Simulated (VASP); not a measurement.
# BaFe2S3 with r2SCAN + rVV10: from relaxation to properties, part 2 of 7

How well does r2SCAN + rVV10 reproduce what experiment finds for BaFe2S3? The cell is relaxed first, and properties follow on it. The start is a cell from a database of measured crystal structures.

VASP 6.6.1; r2SCAN with rVV10, spin-polarised from a ferromagnetic start; plane waves and PAW (Ba_sv, Fe, S).

So far: Starting point; Relaxing cell and atoms (r2SCAN + rVV10).

### Step 2. Relaxing cell and atoms (r2SCAN + rVV10) (continued)

From OUTCAR (step 2):

```text
ion  position               nearest neighbor table
   1  0.314  0.686  0.250-   8 3.29   9 3.29   8 3.29   9 3.29   7 3.35  10 3.35  12 3.46  12 3.46
                             3 3.92   6 3.92   4 3.92   5 3.92
   2  0.686  0.314  0.750-   7 3.29  10 3.29   7 3.29  10 3.29   9 3.35   8 3.35  11 3.46  11 3.46
                             3 3.92   6 3.92   4 3.92   5 3.92
   3  0.846  0.846  0.000-   7 2.27   9 2.27  11 2.29  12 2.29   6 2.64   6 2.64   5 2.70   2 3.92
                             1 3.92
   4  0.154  0.154  0.500-   8 2.27  10 2.27  11 2.29  12 2.29   5 2.64   5 2.64   6 2.70   1 3.92
                             2 3.92
   5  0.154  0.154  0.000-   8 2.27  10 2.27  11 2.29  12 2.29   4 2.64   4 2.64   3 2.70   1 3.92
                             2 3.92
   6  0.846  0.846  0.500-   7 2.27   9 2.27  11 2.29  12 2.29   3 2.64   3 2.64   4 2.70   2 3.92
                             1 3.92
   7  0.831  0.584  0.250-   3 2.27   6 2.27   2 3.29   2 3.29   1 3.35
   8  0.169  0.416  0.750-   4 2.27   5 2.27   1 3.29   1 3.29   2 3.35
   9  0.584  0.831  0.750-   3 2.27   6 2.27   1 3.29   1 3.29   2 3.35
  10  0.416  0.169  0.250-   4 2.27   5 2.27   2 3.29   2 3.29   1 3.35
  11  0.885  0.115  0.250-   3 2.29   4 2.29   5 2.29   6 2.29   2 3.46   2 3.46
  12  0.115  0.885  0.750-   3 2.29   4 2.29   5 2.29   6 2.29   1 3.46   1 3.46

  LATTYP: Found a base centered orthorhombic cell.
 ALAT       =     8.7835000000
 B/A-ratio  =     1.2772812660
 C/A-ratio  =     0.6018102123

 Subroutine GETGRP returns: Found  8 space group operations
 (whereof  4 operations were pure point group operations)

The static configuration has the point symmetry C_2h.
 The point group associated with its full space group is D_2h.

 Found     12 irreducible k-points:

   k-points           NKPTS =     12   k-points in BZ     NKDIM =     12   number of bands    NBANDS=     69

   dimension x,y,z NGX =    48 NGY =   48 NGZ =   36
   dimension x,y,z NGXF=    96 NGYF=   96 NGZF=   72

   ENCUT  =  400.0 eV  29.40 Ry    5.42 a.u.  11.62 11.62  8.62*2*pi/ulx,y,z

   NELECT =      88.0000    total number of electrons

 k-points in reciprocal lattice and weights: Automatic mesh
   0.00000000  0.00000000  0.00000000       0.028
   0.33333333  0.00000000  0.00000000       0.111
   0.33333333  0.33333333  0.00000000       0.056
  -0.33333333  0.33333333  0.00000000       0.056
   0.00000000  0.00000000  0.25000000       0.056
   0.33333333  0.00000000  0.25000000       0.222
   0.33333333  0.33333333  0.25000000       0.111
  -0.33333333  0.33333333  0.25000000       0.111
   0.00000000  0.00000000  0.50000000       0.028
   0.33333333  0.00000000  0.50000000       0.111
   0.33333333  0.33333333  0.50000000       0.056
  -0.33333333  0.33333333  0.50000000       0.056

 average (electrostatic) potential at core
       1 -41.2341       2 -41.2341       3 -51.0599       4 -51.0599       5 -51.0599
       6 -51.0599       7 -90.0702       8 -90.0702       9 -90.0702      10 -90.0702
      11 -90.8708      12 -90.8708

 E-fermi :   3.7434

 spin component 1
 k-point     1 :       0.0000    0.0000    0.0000
  band No.  band energies     occupation
    ...
     47       2.5269      1.00000
     48       2.8022      1.00000
     49       3.0924      1.00000
     50       3.5840      1.00000
     51       3.7105      0.82353
     52       4.2495      0.00000
     53       6.4883      0.00000
     54       6.8766      0.00000
     55       6.9392      0.00000
     56       7.2744      0.00000
    ...

 k-point     2 :       0.3333    0.0000    0.0000
  band No.  band energies     occupation
    ...
     47       2.5670      1.00000
     48       2.6123      1.00000
     49       3.0484      1.00000
     50       3.2926      1.00000
     51       3.4035      1.00000
     52       4.0468      0.00000
     53       6.9292      0.00000
     54       7.4279      0.00000
     55       7.4686      0.00000
     56       7.4692      0.00000
    ...

 k-point     3 :       0.3333    0.3333    0.0000
  band No.  band energies     occupation
    ...
     48       2.7888      1.00000
     49       2.7919      1.00000
     50       3.1636      1.00000
     51       3.2933      1.00000
     52       3.6451      0.99729
     53       7.2469      0.00000
     54       7.4251      0.00000
     55       7.8506      0.00000
     56       7.9365      0.00000
     57       8.0422      0.00000
    ...

 k-point     4 :      -0.3333    0.3333    0.0000
  band No.  band energies     occupation
    ...
     47       2.3641      1.00000
     48       2.6315      1.00000
     49       2.6918      1.00000
     50       2.9336      1.00000
     51       3.4605      1.00000
     52       3.8500      0.00129
     53       7.0474      0.00000
     54       7.1597      0.00000
     55       7.8928      0.00000
     56       7.9109      0.00000
    ...

 k-point     5 :       0.0000    0.0000    0.2500
  band No.  band energies     occupation
    ...
     47       2.8132      1.00000
     48       2.8308      1.00000
     49       3.1161      1.00000
     50       3.2118      1.00000
     51       3.6391      0.99842
     52       4.0002      0.00000
     53       7.0164      0.00000
     54       7.0223      0.00000
     55       7.1049      0.00000
     56       7.3458      0.00000
    ...

 k-point     6 :       0.3333    0.0000    0.2500
  band No.  band energies     occupation
    ...
     47       2.6467      1.00000
     48       2.8014      1.00000
     49       3.1191      1.00000
     50       3.2946      1.00000
     51       3.5197      1.00000
     52       3.8936      0.00001
     53       6.9653      0.00000
     54       7.3374      0.00000
     55       7.5935      0.00000
     56       7.6531      0.00000
    ...

  Total       -0.0450943     -0.0119747      0.0163041      0.0000000     -0.0000000      0.0000000
  in kB       -0.2737856     -0.0727034      0.0989886      0.0000000     -0.0000000      0.0000000
  external PRESSURE =      -0.0825001 kB  Pullay stress =       0.0000000 kB

  energy-cutoff  :      400.00
  volume of cell :      263.89
      direct lattice vectors                 reciprocal lattice vectors
     4.391123907 -5.656760145 -0.000000000     0.113866065 -0.088389818 -0.000000000
     4.391123907  5.656760145  0.000000000     0.113866065  0.088389818  0.000000000
     0.000000000 -0.000000000  5.311883646     0.000000000 -0.000000000  0.188257136

 POSITION                                       TOTAL-FORCE (eV/Angst)
 -----------------------------------------------------------------------------------
      4.39112      2.09105      1.32797         0.000000     -0.007912     -0.000000
      4.39112     -2.09105      3.98391         0.000000      0.007912      0.000000
      7.53653     -0.00000      0.00000        -0.008231      0.000000      0.000000
      1.24572     -0.00000      2.65594         0.008231      0.000000      0.000000
      1.24572     -0.00000      0.00000         0.008231      0.000000      0.000000
      7.53653     -0.00000      2.65594        -0.008231      0.000000      0.000000
      6.23359     -1.32606      1.32797        -0.001494      0.005876      0.000000
      2.54866      1.32606      3.98391         0.001494     -0.005876     -0.000000
      6.23359      1.32606      3.98391        -0.001494     -0.005876     -0.000000
      2.54866     -1.32606      1.32797         0.001494      0.005876      0.000000
      4.39112     -4.17164      1.32797         0.000000      0.005240      0.000000
      4.39112      4.17164      3.98391         0.000000     -0.005240     -0.000000
 -----------------------------------------------------------------------------------
    total drift:                                0.000000      0.000000      0.000000

  FREE ENERGIE OF THE ION-ELECTRON SYSTEM (eV)
  ---------------------------------------------------
  free  energy   TOTEN  =      -170.1824504895 eV

  energy  without entropy=     -170.1791507140  energy(sigma->0) =     -170.18080060

 reached required accuracy - stopping structural energy minimisation

 total charge
# of ion       s       p       d       tot
------------------------------------------
    1        2.004   5.618   0.197   7.819
    2        2.004   5.618   0.197   7.819
    3        0.402   0.530   6.137   7.069
    4        0.402   0.530   6.137   7.069
    5        0.402   0.530   6.137   7.069
    6        0.402   0.530   6.137   7.069
    7        1.320   2.431   0.000   3.750
    8        1.320   2.431   0.000   3.750
    9        1.320   2.431   0.000   3.750
   10        1.320   2.431   0.000   3.750
   11        1.324   2.411   0.000   3.735
   12        1.324   2.411   0.000   3.735
--------------------------------------------------
tot         13.543  27.900  24.942  66.386

 magnetization (x)
# of ion       s       p       d       tot
------------------------------------------
    1        0.003   0.004   0.020   0.026
    2        0.003   0.004   0.020   0.026
    3        0.021   0.032   3.200   3.253
    4        0.021   0.032   3.200   3.253
    5        0.021   0.032   3.200   3.253
    6        0.021   0.032   3.200   3.253
    7        0.012   0.166   0.000   0.178
    8        0.012   0.166   0.000   0.178
    9        0.012   0.166   0.000   0.178
   10        0.012   0.166   0.000   0.178
   11        0.015   0.142   0.000   0.156
   12        0.015   0.142   0.000   0.156
--------------------------------------------------
tot          0.164   1.084  12.839  14.087

[... 6 further parts left out ...]
```

CONTCAR:

```
BaFe2S3
   1.00000000000000
     4.3911239071073638   -5.6567601445372411   -0.0000000000000000
     4.3911239071073638    5.6567601445372411    0.0000000000000000
     0.0000000000000000   -0.0000000000000000    5.3118836455231078
  Ba              Fe              S
     2     4     6
Direct
     0.3151726135505261    0.6848273864494736    0.2500000000000000
     0.6848273864494736    0.3151726135505261    0.7500000000000000
     0.8581544988732287    0.8581544988732287    0.0000000000000000
     0.1418455011267711    0.1418455011267711    0.5000000000000000
     0.1418455011267711    0.1418455011267711    0.0000000000000000
     0.8581544988732287    0.8581544988732287    0.5000000000000000
     0.8270045905722586    0.5925842255938992    0.2500000000000000
     0.1729954094277415    0.4074157744061009    0.7500000000000000
     0.5925842255938992    0.8270045905722586    0.7500000000000000
     0.4074157744061009    0.1729954094277415    0.2500000000000000
     0.8687308051817102    0.1312691948182899    0.2500000000000000
     0.1312691948182899    0.8687308051817102    0.7500000000000000
```

The magnetic state follows from one typed start and may not be the lowest. Experiment finds antiferromagnetic order in this phase (below 119 K, arxiv:1507.05864), so this ferromagnetic run describes another state. The k-mesh is coarse for a metal. Harder data sets than Ba_sv exist (the GW ones), and pressures, volumes and forces can shift noticeably with them. The PAW data sets were made with PBE, which is usual practice but a small mismatch for other functionals. The run keeps the 8 symmetry operations of its start, so it cannot find a distortion of lower symmetry.

Relaxation path (22 of 24):

```csv
step,energy less that of the first step (eV),largest force (eV/Å),pressure (GPa),volume (Å³)
1,0.0000,1.4708,2.87,260.45
2,-0.1458,0.4312,-1.84,275.36
3,-0.1738,0.3882,-0.58,271.06
4,-0.2079,0.2120,-0.25,269.60
5,-0.2237,0.3942,0.14,267.92
6,-0.2580,0.3823,0.01,267.60
8,-0.3418,0.1883,-0.16,264.09
9,-0.3421,0.1718,-0.07,263.80
10,-0.3466,0.1164,0.00,263.84
11,-0.3506,0.0782,0.13,263.90
12,-0.3508,0.0923,0.17,263.92
13,-0.3526,0.0700,-0.01,264.55
14,-0.3532,0.0666,-0.19,265.23
15,-0.3547,0.0834,-0.08,264.94
16,-0.3556,0.1298,0.05,264.55
17,-0.3576,0.0847,0.01,264.54
19,-0.3597,0.0387,-0.07,264.50
20,-0.3605,0.0243,0.00,264.06
21,-0.3606,0.0183,0.06,263.79
22,-0.3608,0.0173,-0.05,264.03
23,-0.3608,0.0169,-0.05,264.04
24,-0.3610,0.0082,-0.01,263.89
```

```csv
"conventional cell, symmetrised",before,after,change
a (Å),8.784,8.782,-0.0 %
b (Å),11.219,11.314,+0.8 %
c (Å),5.286,5.312,+0.5 %
volume (Å³/atom),21.70,21.99,+1.3 %
```

The atoms that moved most (Å, as changes of fractional coordinates times the final cell):

```csv
atom,dx,dy,dz,length
S11,0.000,0.187,0.000,0.187
S12,0.000,-0.187,0.000,0.187
Fe4,-0.103,0.000,0.000,0.103
Fe5,-0.103,0.000,0.000,0.103
Fe6,0.103,0.000,0.000,0.103
Fe3,0.103,0.000,0.000,0.103
S8,-0.021,-0.068,0.000,0.071
S10,-0.021,0.068,0.000,0.071
```

Final coordinates:

```cif
data_structure
_symmetry_space_group_name_H-M 'P 1'
_symmetry_Int_Tables_number 1
_cell_length_a 7.1611
_cell_length_b 7.1611
_cell_length_c 5.3119
_cell_angle_alpha 90.000
_cell_angle_beta 90.000
_cell_angle_gamma 104.358
_cell_volume 263.89
loop_
_atom_site_label
_atom_site_type_symbol
_atom_site_fract_x
_atom_site_fract_y
_atom_site_fract_z
_atom_site_occupancy
Ba1 Ba 0.31517 0.68483 0.25000 1
Ba2 Ba 0.68483 0.31517 0.75000 1
Fe3 Fe 0.85815 0.85815 0.00000 1
Fe4 Fe 0.14185 0.14185 0.50000 1
Fe5 Fe 0.14185 0.14185 0.00000 1
Fe6 Fe 0.85815 0.85815 0.50000 1
S7 S 0.82700 0.59258 0.25000 1
S8 S 0.17300 0.40742 0.75000 1
S9 S 0.59258 0.82700 0.75000 1
S10 S 0.40742 0.17300 0.25000 1
S11 S 0.86873 0.13127 0.25000 1
S12 S 0.13127 0.86873 0.75000 1
```

This step gave:

| Property | Result |
| --- | --- |
| electrons | 88 |
| bands | 69 |
| irreducible k-points | 12 |
| symmetry operations | 8 |
| free energy (TOTEN) | -170.1825 eV |
| energy at zero smearing | -170.1808 eV |
| Fermi energy | 3.743 eV |
| pressure | -0.008250 GPa |
| moment of the cell, from the last line of the log | 15.05 μB |
| metallic | yes |
| SCF cycles over all ionic steps | 225 |

Spin moment in the PAW sphere by atom:

```csv
atom,spin moment in the PAW sphere (μB)
Ba1,0.03
Ba2,0.03
Fe3,3.25
Fe4,3.25
Fe5,3.25
Fe6,3.25
S7,0.18
S8,0.18
S9,0.18
S10,0.18
S11,0.16
S12,0.16
```

It ends with a largest force of 0.008 eV/Å and a pressure of -0.01 GPa. The volume lies +1.3 % from that of the database's start.

Measured cost of this study's runs, whether or not they are used above (VASP, r2SCAN+rVV10, spin-polarised, BaFe2S3, 12 atoms, cutoff 400 eV), all on 8 MPI ranks of Intel Xeon 6975P-C (Granite Rapids), shared host:

| run | k-mesh | runs | wall time |
| --- | --- | --- | --- |
| cell relaxation | 3×3×4 | 2 | 1.9 to 27 min each |
| SCF | 3×3×4 | 1 | 92 s |
| SCF and bands | 3×3×4 | 1 | 8.7 min |
| SCF and DOS | 4×4×6 | 1 | 5.6 min |

(Continued in part 3 of 7.)

[Lines on the potential files, build, host, timing and source positions are cut from VASP's logs without a mark.]

[Logs are printed without paths, hosts, clocks, repeated set-up lines and the standing remarks that a program may print on its own settings, such as how far it seeks lower states.]

[Hosts, paths, dates, database ids (printed as entryN), source tags and the programs' standing remarks are cut or masked in the printed files.]

[A measured line is paired with the nearest computed mode of its activity, which favours agreement.]

[In band tables of VASP the shares of atoms and orbitals are scaled to a sum of 1 inside the atoms' spheres.]
